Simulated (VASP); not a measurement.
# B18HN18 (a cell with a defect) in VASP: settings compared

B18HN18 (a cell with a defect) is run at these levels: PBE, LDA; tasks: single point.

All numbers are computed with VASP 6.6.1; they aren't measurements. Logs are shortened: lines on timing, memory, paths and dates and some standing lists are left out, and cuts for length are marked.

## 1. The cell of the first run

The cell holds a defect, 37 atoms: a = 7.465 Å, b = 7.465 Å, c = 6.495 Å, α = 90.00°, β = 90.00°, γ = 120.00°.

## 2. Single point, PBE

Input file INCAR:

```
PREC = Accurate
ENCUT = 520
EDIFF = 1E-6
ISMEAR = -1
SIGMA = 0.01
LREAL = Auto
LASPH = True
NELM = 120
ALGO = Normal
ISIF = 2
LWAVE = False
LCHARG = False
GGA = PE
NELECT = 144.0
NBANDS = 96
GGA_COMPAT = False
```

Input file KPOINTS:

```
Automatic mesh
0
Gamma
  1 1 1
  0.25 0.25 0.25
```

Input file POSCAR:

```
B18HN18
1.0
    7.4650312800      0.0000000000      0.0000000000
   -3.7325156400      6.4649067300      0.0000000000
    0.0000000000      0.0000000000      6.4954828800
B N H
18 18 1
Direct
    0.1091863111      0.2152326488      0.2445981353
    0.2177183627      0.1044497667      0.7515666025
    0.1092481883      0.5496738234      0.2451087978
    0.2093776196      0.4340668964      0.7470924163
    0.1096682031      0.8826282015      0.2471987117
    0.2177942981      0.7721873197      0.7524458289
    0.4426779727      0.2152580166      0.2443784441
    0.5524103604      0.1057730650      0.7571113789
    0.4430433168      0.5493810117      0.2331805084
    0.5557303605      0.4342919577      0.7457989020
    0.4427024880      0.8830628559      0.2447394642
    0.5559197527      0.7806194599      0.7458122959
    0.7763566632      0.2160156454      0.2471996354
    0.8843346834      0.1056729863      0.7553943395
    0.7770579917      0.5496719672      0.2442951555
    0.8842250349      0.4376135833      0.7574820981
    0.7770684567      0.8831296782      0.2440763881
    0.8855558944      0.7723307092      0.7512597739
    0.1069757775      0.2157441798      0.7527939170
    0.2204014076      0.1052486955      0.2459449173
    0.1070969936      0.5492404064      0.7552962714
    0.2206203970      0.4387156874      0.2410222656
    0.1074530131      0.8825302883      0.7506758297
    0.2204044401      0.7719169368      0.2467611769
    0.4409965055      0.2159355205      0.7541674869
    0.5537532867      0.1052391053      0.2471542193
    0.4404411806      0.5493429601      0.7064466314
    0.5536487032      0.4386711392      0.2397641605
    0.4407395879      0.8828696590      0.7539715046
    0.5536902935      0.7717685975      0.2402076995
    0.7740276905      0.2159709426      0.7568433465
    0.8870924605      0.1052858190      0.2468021284
    0.7740462747      0.5490229246      0.7537251796
    0.8870873018      0.4386262816      0.2474769051
    0.7742571426      0.8830705899      0.7522070476
    0.8870545762      0.7719461716      0.2454741286
    0.4383840880      0.5482875698      0.5448883579
```

Potentials or basis: VASP PAW PBE potentials, release 64 (B, N, H).

Run with:

```console
$ cat potpaw_PBE.64/B/POTCAR potpaw_PBE.64/N/POTCAR potpaw_PBE.64/H/POTCAR > POTCAR
$ mpirun -np 1 vasp_std > vasp.out
```

OUTCAR:

```text
PREC = Accurate
   ENCUT = 520
   EDIFF = 1E-6
   ISMEAR = -1
   LREAL = Auto
   LASPH = True
   NELM = 120
   ISIF = 2
   GGA = PE
   NELECT = 144.0

 ion  position               nearest neighbor table
   1  0.109  0.215  0.245-  20 1.43  32 1.44  22 1.44
   2  0.218  0.104  0.752-  23 1.43  19 1.44  25 1.44
   3  0.109  0.550  0.245-  34 1.44  24 1.44  22 1.44
   4  0.209  0.434  0.747-  21 1.41  19 1.41  27 1.52
   5  0.110  0.883  0.247-  24 1.43  36 1.44  20 1.44
   6  0.218  0.772  0.752-  23 1.43  29 1.44  21 1.44
[... 18 lines left out ...]
  25  0.441  0.216  0.754-  10 1.41   8 1.43   2 1.44
  26  0.554  0.105  0.247-   7 1.43  11 1.44  13 1.44
  27  0.440  0.549  0.706-  37 1.05  10 1.51  12 1.52   4 1.52
  28  0.554  0.439  0.240-   9 1.43  15 1.44   7 1.44
  29  0.441  0.883  0.754-  12 1.41   8 1.44   6 1.44
  30  0.554  0.772  0.240-  11 1.44   9 1.44  17 1.44
  31  0.774  0.216  0.757-  14 1.43   8 1.43  16 1.43
  32  0.887  0.105  0.247-  13 1.43   1 1.44  17 1.44
  33  0.774  0.549  0.754-  10 1.41  16 1.43  18 1.44
  34  0.887  0.439  0.247-  15 1.43   3 1.44  13 1.44
  35  0.774  0.883  0.752-  12 1.41  18 1.44  14 1.44
  36  0.887  0.772  0.245-  17 1.43  15 1.44   5 1.44
  37  0.438  0.548  0.545-  27 1.05

  LATTYP: Found a hexagonal cell.
 ALAT       =     7.4650312800
 C/A-ratio  =     0.8701213212

  Lattice vectors:

 A1 = (   7.4650312800,   0.0000000000,   0.0000000000)
 A2 = (  -3.7325156400,   6.4649067300,   0.0000000000)
 A3 = (   0.0000000000,   0.0000000000,   6.4954828800)

Analysis of symmetry for initial positions (statically):
=====================================================================
 Subroutine PRICEL returns:
 Original cell was already a primitive cell.

 Routine SETGRP: Setting up the symmetry group for a
 hexagonal supercell.

 Subroutine GETGRP returns: Found  1 space group operations
 (whereof  1 operations were pure point group operations)
 out of a pool of 24 trial point group operations.

The static configuration has the point symmetry C_1 .

Analysis of symmetry for dynamics (positions and initial velocities):
=====================================================================
 Subroutine PRICEL returns:
 Original cell was already a primitive cell.

[... 157 lines left out ...]
   NELM   =    120;   NELMIN=  2; NELMDL= -5     # of ELM steps
   EDIFF  = 0.1E-05   stopping-criterion for ELM
   LREAL  =      T    real-space projection
   EDIFFG = 0.1E-04   stopping-criterion for IOM
   NSW    =      0    number of steps for IOM
   IBRION =     -1    ionic relax: 0-MD 1-quasi-New 2-CG
   NFREE  =      0    steps in history (QN), initial steepest desc. (CG)
   ISIF   =      2    stress and relaxation
   ISYM   =      2    0-nonsym 1-usesym 2-fastsym
   POTIM  = 0.5000    time-step for ionic-motion
   TEBEG  =    0.0;   TEEND  =   0.0 temperature during run
   PSTRESS=    0.0 pullay stress
   NELECT =     144.0000    total number of electrons
   NUPDOWN=      -1.0000    fix difference up-down
   EMIN   =  10.00;   EMAX   =-10.00  energy-range for DOS
   EFERMI =   0.00;   METHOD = LEGACY
   ISMEAR =    -1;   SIGMA  =   0.01  broadening in eV -4-tet -1-fermi 0-gaus
   EFERMI_NEDOS =   21; number of points for ismear=-14 and -15
   IALGO  =     38    algorithm
   IMIX   =      4    mixing-type and parameters
     AMIX     =   0.40;   BMIX     =  1.00
     AMIX_MAG =   1.60;   BMIX_MAG =  1.00
  volume/ion in A,a.u.               =       8.47        57.17
  Fermi-wavevector in a.u.,A,eV,Ry     =   1.263166  2.387038 21.709310  1.595589
  Thomas-Fermi vector in A             =   2.396537
   LORBIT       =      0    0 simple, 1 ext, 2 COOP (PROOUT), +10 PAW based schemes
   GGA     = PE    functional components
   LHFCALC =     F    Hartree Fock is set to
   AEXX    =    0.0000 exact exchange contribution
   IVDW    =     0    specifies the selected vdW correction
   LEPSILON=     F    determine dielectric tensor
   LRPA    =     F    only Hartree local field effects (RPA)
 non-spin polarized calculation
  energy-cutoff  :      520.00
  volume of cell :      313.48
 maximum number of plane-waves:      8452
   NGX = 27   NGY = 27   NGZ = 25

 number of electron     144.0000003 magnetization

 Free energy of the ion-electron system (eV)
  ---------------------------------------------------
  ext. energy  EPLUGINS =         0.00000000
  ---------------------------------------------------
  free energy    TOTEN  =      -323.12463326 eV

  energy without entropy =     -323.12463326  energy(sigma->0) =     -323.12463326

 E-fermi :   2.7005     XC(G=0): -10.2515

 val. band max:        2.4435539897   @ k =  -0.2500  -0.2500   0.2500
 cond. band min:       6.6208944888   @ k =   0.5000   0.2500   0.2500
 fundamental gap:      4.1773404991
 Fermi energy:         2.7005270633

 k-point     1 :       0.2500    0.2500    0.2500
  band No.  band energies     occupation
      1     -15.8095      2.00000
      2     -14.8219      2.00000
      3     -14.5148      2.00000
      4     -14.4291      2.00000
      5     -13.9495      2.00000
      6     -13.8677      2.00000
[... 511 lines left out ...]
     83       9.2668      0.00000
     84       9.7767      0.00000
 [bands above 84 left out]

------------------------ aborting loop because EDIFF is reached ----------------------------------------

  FORCE on cell =-STRESS in cart. coord.  units (eV):
  Direction    XX          YY          ZZ          XY          YZ          ZX
  --------------------------------------------------------------------------------------
  -------------------------------------------------------------------------------------
  Total       18.1884530     16.9816366     -1.0276195     -1.0067300     -0.0368357     -0.0308334
  in kB       92.9610468     86.7930176     -5.2521556     -5.1453894     -0.1882668     -0.1575895
  external PRESSURE =      58.1673029 kB  Pullay stress =       0.0000000 kB

 VOLUME and BASIS-vectors are now :
 -----------------------------------------------------------------------------
  energy-cutoff  :      520.00
  volume of cell :      313.48
      direct lattice vectors                 reciprocal lattice vectors
     7.465031280  0.000000000  0.000000000     0.133957912  0.077340636  0.000000000
    -3.732515640  6.464906730  0.000000000     0.000000000  0.154681273  0.000000000
     0.000000000  0.000000000  6.495482880     0.000000000  0.000000000  0.153953142

 POSITION                                       TOTAL-FORCE (eV/Angst)
 -----------------------------------------------------------------------------------
      0.01172      1.39146      1.58878        -0.166102      0.107325     -0.003481
      1.23541      0.67526      4.88179         0.205350     -0.098357      0.001604
     -1.23612      3.55359      1.59210        -0.187775      0.100609      0.002738
     -0.05715      2.80620      4.85273         0.132108     -0.064551     -0.009551
     -2.47575      5.70611      1.60567        -0.197810      0.115909     -0.000891
     -1.25636      4.99212      4.88750         0.173111     -0.099064      0.007367
[... 29 lines left out ...]
      3.74059      4.99056      1.59447         0.189177     -0.107315      0.009294
      1.22606      3.54463      3.53931         0.009652      0.014271     -0.022658
 -----------------------------------------------------------------------------------
    total drift:                               -0.001045      0.002664     -0.001193

  FREE ENERGIE OF THE ION-ELECTRON SYSTEM (eV)
  ---------------------------------------------------
  free  energy   TOTEN  =      -323.1246332643 eV

  energy  without entropy=     -323.1246332643  energy(sigma->0) =     -323.12463326
```

OSZICAR:

```text
N       E                     dE             d eps       ncg     rms          rms(c)
DAV:   1     0.727968827446E+03    0.72797E+03   -0.74593E+04  1152   0.142E+03
DAV:   2    -0.290389239786E+03   -0.10184E+04   -0.96710E+03  1424   0.330E+02
DAV:   3    -0.353889805649E+03   -0.63501E+02   -0.62945E+02  1392   0.853E+01
DAV:   4    -0.355033087560E+03   -0.11433E+01   -0.11410E+01  1392   0.122E+01
DAV:   5    -0.355058228084E+03   -0.25141E-01   -0.25127E-01  1384   0.172E+00    0.341E+01
DAV:   6    -0.326540520065E+03    0.28518E+02   -0.78118E+01  1296   0.264E+01    0.156E+01
DAV:   7    -0.323827417475E+03    0.27131E+01   -0.51624E+00  1296   0.749E+00    0.952E+00
DAV:   8    -0.323128099923E+03    0.69932E+00   -0.23232E+00  1296   0.462E+00    0.107E+00
DAV:   9    -0.323117669441E+03    0.10430E-01   -0.12012E-01  1288   0.123E+00    0.553E-01
DAV:  10    -0.323123491444E+03   -0.58220E-02   -0.13335E-02  1360   0.386E-01    0.166E-01
DAV:  11    -0.323124310550E+03   -0.81911E-03   -0.14259E-03  1376   0.150E-01    0.646E-02
DAV:  12    -0.323124576342E+03   -0.26579E-03   -0.36847E-04  1304   0.740E-02    0.434E-02
DAV:  13    -0.323124626316E+03   -0.49974E-04   -0.59349E-05  1376   0.325E-02    0.152E-02
DAV:  14    -0.323124633047E+03   -0.67309E-05   -0.20378E-05  1360   0.160E-02    0.426E-03
DAV:  15    -0.323124633264E+03   -0.21697E-06   -0.17355E-06  1008   0.638E-03
   1 F= -.32312463E+03 E0= -.32312463E+03  d E =-.150872E-11
```

stdout:

```text
POSCAR found type information on POSCAR B N H
 POSCAR found :  3 types and      37 ions
 scaLAPACK will be used
 LDA part: xc-table for (Slater+PW92), standard interpolation
 POSCAR, INCAR and KPOINTS ok, starting setup
 FFT: planning ... GRIDC
 FFT: planning ... GRID_SOFT
 FFT: planning ... GRID
 WAVECAR not read
 entering main loop
 the old and the new charge density differ
 old charge density:   145.00000 new  144.00000
    0.341E+01
```

Run time: 3.4 min. Hardware: 1 thread of Intel Xeon 6975P-C (Granite Rapids), shared host; peak memory 0.42 GiB.

What came out:

```yaml
Free_energy: -323.1246 eV
Largest_force: 0.264 eV/Å
```

Forces on the atoms (eV/Å):
```
B   -0.166  0.107 -0.003
B    0.205 -0.098  0.002
B   -0.188  0.101  0.003
B    0.132 -0.065 -0.010
B   -0.198  0.116 -0.001
B    0.173 -0.099  0.007
B   -0.176  0.105 -0.005
B    0.181 -0.142 -0.014
B   -0.166  0.098 -0.006
B    0.143 -0.091  0.054
B   -0.184  0.115  0.004
B    0.128 -0.093 -0.013
B   -0.192  0.107  0.000
B    0.166 -0.094  0.033
B   -0.182  0.102 -0.005
B    0.206 -0.092 -0.013
B   -0.175  0.104  0.002
B    0.186 -0.135  0.000
N   -0.160  0.090  0.017
N    0.177 -0.105  0.003
N   -0.183  0.034 -0.008
N    0.179 -0.106 -0.011
N   -0.226  0.136 -0.002
N    0.194 -0.107 -0.012
N   -0.226  0.091 -0.022
N    0.177 -0.103 -0.001
N   -0.092  0.044  0.002
N    0.178 -0.104  0.015
N   -0.123  0.156  0.010
N    0.167 -0.105 -0.009
N   -0.173  0.105  0.001
N    0.177 -0.108  0.003
N   -0.182  0.155 -0.010
N    0.182 -0.108 -0.004
N   -0.159  0.081  0.009
N    0.189 -0.107  0.009
H    0.010  0.014 -0.023
```

Levels at points of the mesh, in eV from the Fermi level:
```csv
k point,band 70,band 71,band 72,band 73,band 74,band 75
"(0.25, 0.25, 0.25)",-0.63,-0.53,-0.26,3.93,4.33,4.55
```

Caveat: the k points lie up to 0.97 Å⁻¹ apart; the cell carries a net charge on a neutralising background, which shifts energy and pressure; the cell is charged against a uniform background, so pressure and absolute levels hang on convention.

(Continued in part 2 of 2.)
